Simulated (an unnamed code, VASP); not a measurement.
**CdSe in two plane-wave programs**

Wanted: the spread between two codes on one cell, functional and k mesh. The cell is taken from a series of runs on this material, whose earlier steps may have relaxed, scaled, displaced or heated it; both programs get it as it stands.

Calculated with the unnamed code; plane waves, with VASP 6.6.1 beside it; HSE06 with D3(BJ).

## (1) Set-up

The structure is cubic, space group F-43m (No. 216). The conventional cell has a = 6.103 Å, b = 6.103 Å, c = 6.103 Å, α = 90.00°, β = 90.00°, γ = 90.00°. Nearest to Cd lie 4 Se at 2.64 Å. Se has 4 Cd at 2.64 Å nearest. Farther neighbours and most contacts between anions are not listed.

## (2) VASP: single point, HSE06 with D3(BJ)

With cell and atoms fixed, the geometry can't cause a difference; cores, projectors, grids and the points listed under the comparison can.

Lines of VASP's logs that name or quote its potential files are left out.

The run reads the wave functions of an earlier VASP run, which isn't shown here.

INCAR reads:

```
SYSTEM = CdSe
PREC = Accurate
ENCUT = 400
EDIFF = 1E-06
NELM = 100
ISMEAR = 0
SIGMA = 0.01
LREAL = .FALSE.
ALGO = Normal
LHFCALC = .TRUE.
AEXX = 0.25
GGA = PE
HFSCREEN = 0.208
IVDW = 12
VDW_S6 = 1
VDW_S8 = 2.31
VDW_A1 = 0.383
VDW_A2 = 5.685
LASPH = .TRUE.
NBANDS = 15
PRECFOCK = Fast
LORBIT = 11
LWAVE = .FALSE.
LCHARG = .FALSE.
KPAR = 8
ISIF = 2
```

POSCAR reads:

```
CdSe
1.0
    0.0000000000      3.0512610598      3.0512610598
    3.0512610598      0.0000000000      3.0512610598
    3.0512610598      3.0512610598      0.0000000000
Cd Se
1 1
Direct
    0.0000000000      0.0000000000      0.0000000000
    0.7500000000      0.7500000000      0.7500000000
```

KPOINTS reads:

```
Automatic mesh
0
Gamma
5 5 5
0 0 0
```

Potentials, in the order of the species: Cd and Se (PBE family, release 64).

The run is started by

```
mpirun -np 8 vasp_std
```

Numbers of over 12 decimals in the logs are rounded to 6 here.

Output:

```text
[banner, memory and clock lines left out]
running    8 mpi-ranks, on    1 nodes
 distrk:  each k-point on    1 cores,    8 groups
 distr:  one band on    1 cores,    1 groups

 POSCAR found type information on POSCAR CdSe
 POSCAR found :  2 types and       2 ions
|                                                                             |
|           W    W    AA    RRRRR   N    N  II  N    N   GGGG   !!!           |
|           W    W   A  A   R    R  NN   N  II  NN   N  G    G  !!!           |
|           W    W  A    A  R    R  N N  N  II  N N  N  G       !!!           |
|           W WW W  AAAAAA  RRRRR   N  N N  II  N  N N  G  GGG   !            |
|           WW  WW  A    A  R   R   N   NN  II  N   NN  G    G                |
|           W    W  A    A  R    R  N    N  II  N    N   GGGG   !!!           |
|                                                                             |
|     For optimal performance we recommend to set                             |
|       NCORE = 2 up to number-of-cores-per-socket                            |
|     NCORE specifies how many cores store one orbital (NPAR=cpu/NCORE).      |
|     This setting can greatly improve the performance of VASP for DFT.       |
|     The default, NCORE=1 might be grossly inefficient on modern             |
|     multi-core architectures or massively parallel machines. Do your        |
|     Unfortunately you need to use the default for GW and RPA                |
|     calculations (for HF NCORE is supported but not extensively tested      |
|     yet).                                                                   |
|                                                                             |

 LDA part: xc-table for (Slater+PW92), standard interpolation
 found WAVECAR, reading the header
 POSCAR, INCAR and KPOINTS ok, starting setup
 FFT: planning ... GRIDC
 FFT: planning ... GRID_SOFT
 FFT: planning ... GRID
 reading WAVECAR
 the WAVECAR file was read successfully
 initial charge from wavefunction
 entering main loop
       N       E                     dE             d eps       ncg     rms          rms(c)
DAV:   1    -0.682901685412E+01   -0.68290E+01   -0.43047E-01   300   0.636E+00    0.204E+00
DAV:   2    -0.683276869646E+01   -0.37518E-02   -0.36051E-02   342   0.239E+00    0.126E+00
DAV:   3    -0.683130266130E+01    0.14660E-02   -0.28344E-03   349   0.649E-01    0.767E-01
DAV:   4    -0.683093952502E+01    0.36314E-03   -0.38099E-04   335   0.192E-01    0.456E-01
DAV:   5    -0.683084708042E+01    0.92445E-04   -0.80464E-05   307   0.731E-02    0.266E-01
DAV:   6    -0.683081820933E+01    0.28871E-04   -0.14043E-05   321   0.322E-02    0.154E-01
DAV:   7    -0.683080776984E+01    0.10439E-04   -0.33451E-06   300   0.157E-02    0.884E-02
DAV:   8    -0.683080445516E+01    0.33147E-05   -0.15863E-06   300   0.982E-03    0.505E-02
DAV:   9    -0.683080336327E+01    0.10919E-05   -0.60892E-07   220   0.595E-03    0.290E-02
DAV:  10    -0.683080331016E+01    0.53117E-07   -0.26393E-07   164   0.404E-03
   1 F= -.76230343E+01 E0= -.76230343E+01  d E =-.112775E-57
```

OUTCAR, selected parts (step 2):

```text
ion  position               nearest neighbor table
   1  0.000  0.000  0.000-   2 2.64   2 2.64   2 2.64   2 2.64
   2  0.750  0.750  0.750-   1 2.64   1 2.64   1 2.64   1 2.64

  LATTYP: Found a face centered cubic cell.
 ALAT       =     6.1025221196

 Subroutine GETGRP returns: Found 24 space group operations
 (whereof 24 operations were pure point group operations)

The static configuration has the point symmetry T_d .

 Found     10 irreducible k-points:

   k-points           NKPTS =     10   k-points in BZ     NKDIM =    125   number of bands    NBANDS=     15

   dimension x,y,z NGX =    28 NGY =   28 NGZ =   28
   dimension x,y,z NGXF=    56 NGYF=   56 NGZF=   56

   ENCUT  =  400.0 eV  29.40 Ry    5.42 a.u.   7.04  7.04  7.04*2*pi/ulx,y,z

   NELECT =      18.0000    total number of electrons

 k-points in reciprocal lattice and weights: Automatic mesh
   0.00000000  0.00000000  0.00000000       0.008
   0.20000000  0.00000000  0.00000000       0.064
   0.40000000  0.00000000  0.00000000       0.064
   0.20000000  0.20000000  0.00000000       0.048
   0.40000000  0.20000000  0.00000000       0.192
  -0.40000000  0.20000000  0.00000000       0.192
  -0.20000000  0.20000000  0.00000000       0.096
   0.40000000  0.40000000  0.00000000       0.048
  -0.40000000  0.40000000  0.00000000       0.096
  -0.40000000  0.40000000  0.20000000       0.192

  exchange ACFDT corr.  =         0.00000000  see jH, gK, PRB 81, 115126

 average (electrostatic) potential at core
       1 -33.6103       2 -52.7839

 E-fermi :   0.3819

 k-point     1 :       0.0000    0.0000    0.0000
  band No.  band energies     occupation
    ...
      5      -8.4664      2.00000
      6      -8.4664      2.00000
      7       0.2703      2.00000
      8       0.2703      2.00000
      9       0.2703      2.00000
     10       1.7994      0.00000
     11       7.2495      0.00000
     12       7.2495      0.00000
     13       7.2495      0.00000
     14      11.2357      0.00000
    ...

 k-point     2 :       0.2000    0.0000    0.0000
  band No.  band energies     occupation
    ...
      5      -8.4667      2.00000
      6      -8.4667      2.00000
      7      -1.8478      2.00000
      8      -0.0265      2.00000
      9      -0.0265      2.00000
     10       3.2951      0.00000
     11       7.0439      0.00000
     12       7.6863      0.00000
     13       7.6863      0.00000
     14      11.3749      0.00000
    ...

 k-point     3 :       0.4000    0.0000    0.0000
  band No.  band energies     occupation
    ...
      5      -8.4518      2.00000
      6      -8.2590      2.00000
      7      -3.9817      2.00000
      8      -0.4474      2.00000
      9      -0.4474      2.00000
     10       3.6554      0.00000
     11       7.7804      0.00000
     12       7.7804      0.00000
     13       8.4116      0.00000
     14      11.2107      0.00000
    ...

 Edisp (eV)   -0.79223

  Total      -0.54656    -0.54656    -0.54656     0.00000     0.00000     0.00000
  in kB     -15.41279   -15.41279   -15.41279     0.00000     0.00000     0.00000
  external pressure =      -15.41 kB  Pullay stress =        0.00 kB

  energy-cutoff  :      400.00
  volume of cell :       56.82
      direct lattice vectors                 reciprocal lattice vectors
     0.000000000  3.051261060  3.051261060    -0.163866674  0.163866674  0.163866674
     3.051261060  0.000000000  3.051261060     0.163866674 -0.163866674  0.163866674
     3.051261060  3.051261060  0.000000000     0.163866674  0.163866674 -0.163866674

 POSITION                                       TOTAL-FORCE (eV/Angst)
 -----------------------------------------------------------------------------------
      0.00000      0.00000      0.00000        -0.000000     -0.000000     -0.000000
      4.57689      4.57689      4.57689         0.000000      0.000000      0.000000
 -----------------------------------------------------------------------------------
    total drift:                               -0.000031     -0.000038     -0.000022

  FREE ENERGIE OF THE ION-ELECTRON SYSTEM (eV)
  ---------------------------------------------------
  free  energy   TOTEN  =        -7.6230343429 eV

  energy  without entropy=       -7.6230343429  energy(sigma->0) =       -7.62303434

 total charge
# of ion       s       p       d       tot
------------------------------------------
    1        0.413   0.306   9.593  10.313
    2        1.449   2.457   0.020   3.925
--------------------------------------------------
tot          1.862   2.763   9.613  14.238

[... 3 further parts left out ...]
```

The run ends at a pressure of -1.54 GPa.

## (3) the unnamed code: single point, HSE06 with D3(BJ)

Unnamed-code runs on PAW files that the input asks for by source.

The same cell, functional and mesh now go to the unnamed code, which takes its cutoff from its data sets.

input.yaml reads:

```yaml
crystal:
  lattice:
    - [0.0, 3.0512610598, 3.0512610598]
    - [3.0512610598, 0.0, 3.0512610598]
    - [3.0512610598, 3.0512610598, 0.0]
  atoms:
    - { symbol: Cd, position: [0.0, 0.0, 0.0] }
    - { symbol: Se, position: [0.75, 0.75, 0.75] }
kpoints:
  mp_grid: { grid: [5, 5, 5] }
hamiltonian:
  xc: hse06
  pseudopotentials: { kind: paw, source: dft }
  dispersion: d3bj
scf:
  occupations: { method: fixed }
  n_extra_bands: 4
  convergence: { dr2_threshold: 1.0e-09 }
output:
  eigenvalues: true
```

The run is started by

```
dft run input.yaml --threads 8 --pin off --max-ram 18432MiB --backend cpu --events-out ev --progress --plain --runs-dir out
```

Output:

```text
scf.n_extra_bands = 4 over 18 filled bands (N_el = 36.0): the run solves 22 bands
Engine: dft, aarch64-unknown-linux-gnu
Pseudopotentials: kind: paw
Pseudopotential: Cd, paw, valence charge 20, recommended cutoff 520 eV (normal), Cd.paw
Pseudopotential: Se, paw, valence charge 16, recommended cutoff 580 eV (normal), Se.paw
Functional definition: HSE06
  parameter a = 0.25
  parameter omega = 0.11/bohr
  exchange = pbe_x - a*pbe_x_sr(omega) + a*exact_x_sr(omega)
  correlation = pbe_c
davidson cushion auto → on  (no smearing: the cushion is to keep the highest requested band from converging to the state above it; pin scf.eigensolver.cushion to override)
Crystal: 2 atoms, lattice volume = 56.816 Å³
Basis set: ecut = 580 eV, 1807 PW (Γ)
Bands: 22, of which v1, the nominal top of the filled ones, is band 18 counted from 1 (17 counted from 0)
Symmetry: 24 space group operations
Space group: F-43m (ITA 216), of the structure as read, at distance tolerance 3.8e-5 Å
k-points: 10 of 125 (time reversal used)
Non-local potential: Cd, projectors of the file, l = 0: 3, l = 1: 3, l = 2: 2, l = 3: 2
Non-local potential: Se, projectors of the file, l = 0: 2, l = 1: 2, l = 2: 3, l = 3: 1
PAW form: soft (Blöchl's): semilocal exchange-correlation on the pseudo side does not see the compensation charge
PAW frozen core: Cd, regenerated for the run's functional, and the local potential with it (the file was generated under x = pbe(κ = 0.804, μ = 0.219515), c = pbe(β = 0.066725))
PAW frozen core: Se, regenerated for the run's functional, and the local potential with it (the file was generated under x = pbe(κ = 0.804, μ = 0.219515), c = pbe(β = 0.066725))
PAW one-centre angular grid: Cd, 590 points (default); XC on 64 Gauss nodes
PAW one-centre angular grid: Se, 590 points (default); XC on 64 Gauss nodes
Initial density: superposition of atomic densities (chi_scale 0.1, normalization cell, long waves kept (reshape's long-wave potential 0.00 eV rms))
Initial wavefunctions: pseudopotential atomic-orbital guess
Functional: x = pbe(κ = 0.804, μ = 0.219515), c = pbe(β = 0.066725), warm-up for x = pbe(κ = 0.804, μ = 0.219515) + 0.25 (exact − pbe) at short range (hse, ω = 0.207870 Å⁻¹), c = pbe(β = 0.066725); HSE06 as pw.x's `hse` composes it (authors' and Libxc's form: `xc: wpbeh`)
SCF iter   1: F=—  HF=-13727.684144 eV  |F-HF|=—  |Δ(HF+E_count)|=         —  Δρ=5.84e-2  dr2=1.89e0  ethr=1.00e-1  ⟨swp⟩=6.4  Hψ=662  notcnv=0
preconditioner: auto → none  [insulator: Δε(μ)=0.230 eV  Ē_g=12.976 eV  n_scr=14 (ndim 8)  ℏωp=20.9 eV  f_vac=0.169]
SCF iter   2: F=—  HF=-13727.148128 eV  |F-HF|=—  |Δ(HF+E_count)|=   5.36e-1  Δρ=2.71e-2  dr2=3.10e-1  ethr=5.24e-3  ⟨swp⟩=3.4  Hψ=644  notcnv=0  defer=1
iter 3 solved again at ethr=7.98e-5 eV; its pass at ethr=8.61e-4 eV (dr2=2.87e-2 eV) is discarded
SCF iter   3: F=—  HF=-13727.059698 eV  |F-HF|=—  |Δ(HF+E_count)|=   8.84e-2  Δρ=9.83e-3  dr2=2.85e-2  ethr=7.98e-5  ⟨swp⟩=2.1  Hψ=1085  notcnv=0
SCF iter   4: F=—  HF=-13727.054802 eV  |F-HF|=—  |Δ(HF+E_count)|=   4.90e-3  Δρ=6.11e-4  dr2=2.04e-4  ethr=7.93e-5  ⟨swp⟩=3.0  Hψ=521  notcnv=0
SCF iter   5: F=-13727.054705 eV  HF=-13727.054709 eV  |F-HF|=3.41e-6  |Δ(HF+E_count)|=   9.33e-5  Δρ=2.32e-4  dr2=2.08e-5  ethr=5.67e-7  ⟨swp⟩=4.0  Hψ=750  notcnv=0
SCF 1 stopped early in 5 iterations: F = -13727.054705 eV  dr2 = 2.08e-5
  greatest PAW one-centre occupation: 0.999 electrons in one spin orbital (limit 2), on the Cd atom at site 0 (counted from 0), in its partial waves of l = 0
Initial density: handed on by an earlier stage of this run
Initial wavefunctions: those handed on with the density
Functional: x = pbe(κ = 0.804, μ = 0.219515) + 0.25 (exact − pbe) at short range (hse, ω = 0.207870 Å⁻¹), c = pbe(β = 0.066725); HSE06 as pw.x's `hse` composes it (authors' and Libxc's form: `xc: wpbeh`)
Exchange kernel: α = 0.2500, screened, ω = 0.2079 Å⁻¹, Wigner–Seitz truncation, v(0) = 1045.7022 eV·Å³, q-mesh 5×5×5, nearest image of the exchange supercell L = 21.58 Å, pair-density grid 20×20×20, without the augmentation charges, whose exchange is taken in its separable form by FFT convolution over the k-point mesh (sized by the pseudopotential files, 30×30×30 at the most), smooth part of the exact exchange by density-matrix convolution
Frozen-core exchange: fock
SCF iter   1: F=—  HF=-13732.374369 eV  |F-HF|=—  |Δ(HF+E_count)|=         —  Δρ=6.55e-3  dr2=2.00e-2  ethr=5.78e-7  ⟨swp⟩=6.4  Hψ=1150  notcnv=0
preconditioner: auto → none  [insulator: Δε(μ)=1.478 eV  Ē_g=14.049 eV  n_scr=14 (ndim 8)  ℏωp=20.9 eV  f_vac=0.202]
SCF iter   2: F=—  HF=-13732.365390 eV  |F-HF|=—  |Δ(HF+E_count)|=   8.98e-3  Δρ=1.57e-3  dr2=1.55e-3  ethr=5.78e-7  ⟨swp⟩=4.0  Hψ=916  notcnv=0
SCF iter   3: F=—  HF=-13732.373894 eV  |F-HF|=—  |Δ(HF+E_count)|=   8.50e-3  Δρ=1.31e-3  dr2=6.94e-4  ethr=5.78e-7  ⟨swp⟩=4.1  Hψ=807  notcnv=0
SCF iter   4: F=—  HF=-13732.373800 eV  |F-HF|=—  |Δ(HF+E_count)|=   9.47e-5  Δρ=3.11e-4  dr2=4.49e-5  ethr=5.78e-7  ⟨swp⟩=3.0  Hψ=642  notcnv=0
SCF iter   5: F=—  HF=-13732.373948 eV  |F-HF|=—  |Δ(HF+E_count)|=   1.48e-4  Δρ=1.31e-4  dr2=1.01e-5  ethr=6.32e-8  ⟨swp⟩=3.3  Hψ=698  notcnv=0
SCF iter   6: F=-13732.373944 eV  HF=-13732.373944 eV  |F-HF|=6.68e-8  |Δ(HF+E_count)|=   3.92e-6  Δρ=1.74e-5  dr2=2.00e-6  ethr=2.27e-8  ⟨swp⟩=3.0  Hψ=597  notcnv=0
SCF 2 stopped early in 6 iterations: F = -13732.373944 eV  dr2 = 2.00e-6
  greatest PAW one-centre occupation: 1.000 electrons in one spin orbital (limit 2), on the Cd atom at site 0 (counted from 0), in its partial waves of l = 0
hybrid outer 1: dexx = +1.031e-2 eV, tail = 2.58e-5 eV
Exchange kernel: α = 0.2500, screened, ω = 0.2079 Å⁻¹, Wigner–Seitz truncation, v(0) = 1045.7022 eV·Å³, q-mesh 5×5×5, nearest image of the exchange supercell L = 21.58 Å, pair-density grid 20×20×20, without the augmentation charges, whose exchange is taken in its separable form by FFT convolution over the k-point mesh (sized by the pseudopotential files, 30×30×30 at the most), smooth part of the exact exchange by density-matrix convolution
Frozen-core exchange: fock
SCF iter   1: F=—  HF=-13732.374235 eV  |F-HF|=—  |Δ(HF+E_count)|=         —  Δρ=6.60e-5  dr2=1.97e-6  ethr=3.58e-7  ⟨swp⟩=3.0  Hψ=537  notcnv=0
preconditioner: auto → none  [insulator: Δε(μ)=1.524 eV  Ē_g=13.992 eV  n_scr=14 (ndim 8)  ℏωp=20.9 eV  f_vac=0.208]
iter 2 solved again at ethr=7.63e-11 eV; its pass at ethr=4.55e-9 eV (dr2=2.75e-8 eV) is discarded
SCF iter   2: F=—  HF=-13732.374234 eV  |F-HF|=—  |Δ(HF+E_count)|=   7.42e-7  Δρ=1.72e-5  dr2=6.58e-8  ethr=7.63e-11  ⟨swp⟩=3.0  Hψ=1267  notcnv=0
SCF iter   3: F=—  HF=-13732.374235 eV  |F-HF|=—  |Δ(HF+E_count)|=   2.88e-7  Δρ=3.69e-6  dr2=9.07e-9  ethr=7.57e-11  ⟨swp⟩=4.3  Hψ=793  notcnv=0
SCF iter   4: F=-13732.374235 eV  HF=-13732.374235 eV  |F-HF|=5.49e-10  |Δ(HF+E_count)|=   1.31e-8  Δρ=9.76e-7  dr2=3.57e-10  ethr=1.69e-11  ⟨swp⟩=4.0  Hψ=716  notcnv=0
SCF 3 converged in 4 iterations: F = -13732.374235 eV  dr2 = 3.57e-10
hybrid outer 2: dexx = +4.745e-7 eV, tail = 1.53e-8 eV, Δε = 6.12e-3 eV (about 1.61e-4 eV left of the loop's levels)
hybrid SCF converged: 2 outer / 10 inner (+5 warm-up), last move |dexx| = 4.74e-7 eV, tail = 1.53e-8 eV
Stability not checked: this state was not tested for a lower state beside it, because the functional holds exact exchange (a hybrid, or Hartree-Fock), whose exchange loop this test does not read (fock_operator; see scf.lower_state_search)
Free energy (F): -13732.374235 eV
Frozen-core exchange: fock
Harris-Foulkes:  -13732.374235 eV  (|F-HF|=5.49e-10)
Internal energy: -13732.374235 eV  (E = F + TS)
E sigma→0 (E₀):  -13732.374235 eV
Fermi energy:    7.057852 eV
--- Per-component energies (eV) ---
  E_band       = -988.106454
  E_kinetic    = 903.558260
  E_local      = -8217.642814  (includes V_loc(G=0)·N_el)
  E_nonlocal   = 962.978559
  E_hartree    = 2807.087706
  E_xc         = -299.280004
  E_vxc        = -309.587163  (∫ρ·V_xc dr)
  E_exx        = -156.640435  (= α·E_x^exact, valence–valence)
  E_paw        = -5575.965645  (= ΣΔE_a)
  E_vpaw       = 371.691489  (= ΣTr[D̂ρ^β])
  E_aug_tail   = -0.000184  (compensation charges beyond the density's cutoff)
  E_ewald      = -4154.006636
  E_disp       = -0.792390  (pairwise vdW)
  E_core_change = -1.670653  (= ΣΔE_core)
  E_smearing   = -0.000000  (= −TS)
  E_closure    = 0.000000  (closes the sum)
  Σ components = -13732.374235   (vs F -13732.374235, Δ=-3.64e-12)
--- Band table (eV; the first three rows and the last of 10) ---
  k-point 0: bands = [... 14 lower, -1.7220, 7.0579, 7.0579, 7.0579, 8.5820, 14.0315, 14.0315, 14.0315]
  k-point 1: bands = [... 14 lower, -1.7224, 4.9403, 6.7605, 6.7605, 10.0749, 13.8129, 14.4685, 14.4685]
  k-point 2: bands = [... 14 lower, -1.5104, 2.8043, 6.3387, 6.3387, 10.4348, 14.5658, 14.5658, 15.1736]
  k-point 9: bands = [... 14 lower, -1.2710, 2.9667, 4.6428, 5.3025, 12.8050, 12.9439, 14.3806, 16.8114]
```

It took 5.7 s on 8 threads of Arm Neoverse V2, shared host; peak memory 2.1 GiB.

In the SCF lines HF is the Harris–Foulkes energy and dr2 the Hartree energy of the density residual, in eV; the loop may stop once dr2 is under the threshold and the program's other checks hold. Hψ counts applications of the Hamiltonian.

## (4) Side by side

Known differences besides the potentials themselves: exact exchange at q = 0 is treated differently, which shows on coarse meshes; VASP keeps PBE cores, the unnamed code makes them for the functional; fixed occupations in the unnamed code, narrow Gaussian smearing in VASP; the data sets hold 36 valence electrons in the unnamed code (on PAW files that the input asks for by source) and 18 in VASP; the cutoff is 580 eV in the unnamed code and 400 eV in VASP; VASP takes a coarser grid for exact exchange (PRECFOCK = Fast). Total energies have different zeros and are not compared.

Compared:

```
              quantity  unnamed  VASP  difference
gap on the k mesh (eV)   1.524  1.529      -0.005
```

A gap on the mesh is an upper bound, since the band edges may lie between its points.

## (5) Outcome

```
difference in gap on the k mesh (single point, HSE06 with D3(BJ)) : -0.0050 eV
```

**Reading.** The difference in gap on the k mesh is -0.0050 eV (single point, HSE06 with D3(BJ)), within the 0.08 eV picked in this series as the mark of a large difference. The data sets hold unlike numbers of valence electrons (36 in the unnamed code and 18 in VASP), so part of the differences may come from the potentials. Such differences can come from data sets, numerical settings and the points named under the comparisons, not from the functional's error against experiment.

[Lines on the potential files, build, host, timing and source positions are cut from VASP's logs without a mark.]

[Logs are printed without paths, hosts, clocks, repeated set-up lines and the standing remarks that a program may print on its own settings, such as how far it seeks lower states.]

[Hosts, paths, dates, database ids (printed as entryN), source tags and the programs' standing remarks are cut or masked in the printed files.]

[VASP runs that did not converge can be left out without a line of their own.]
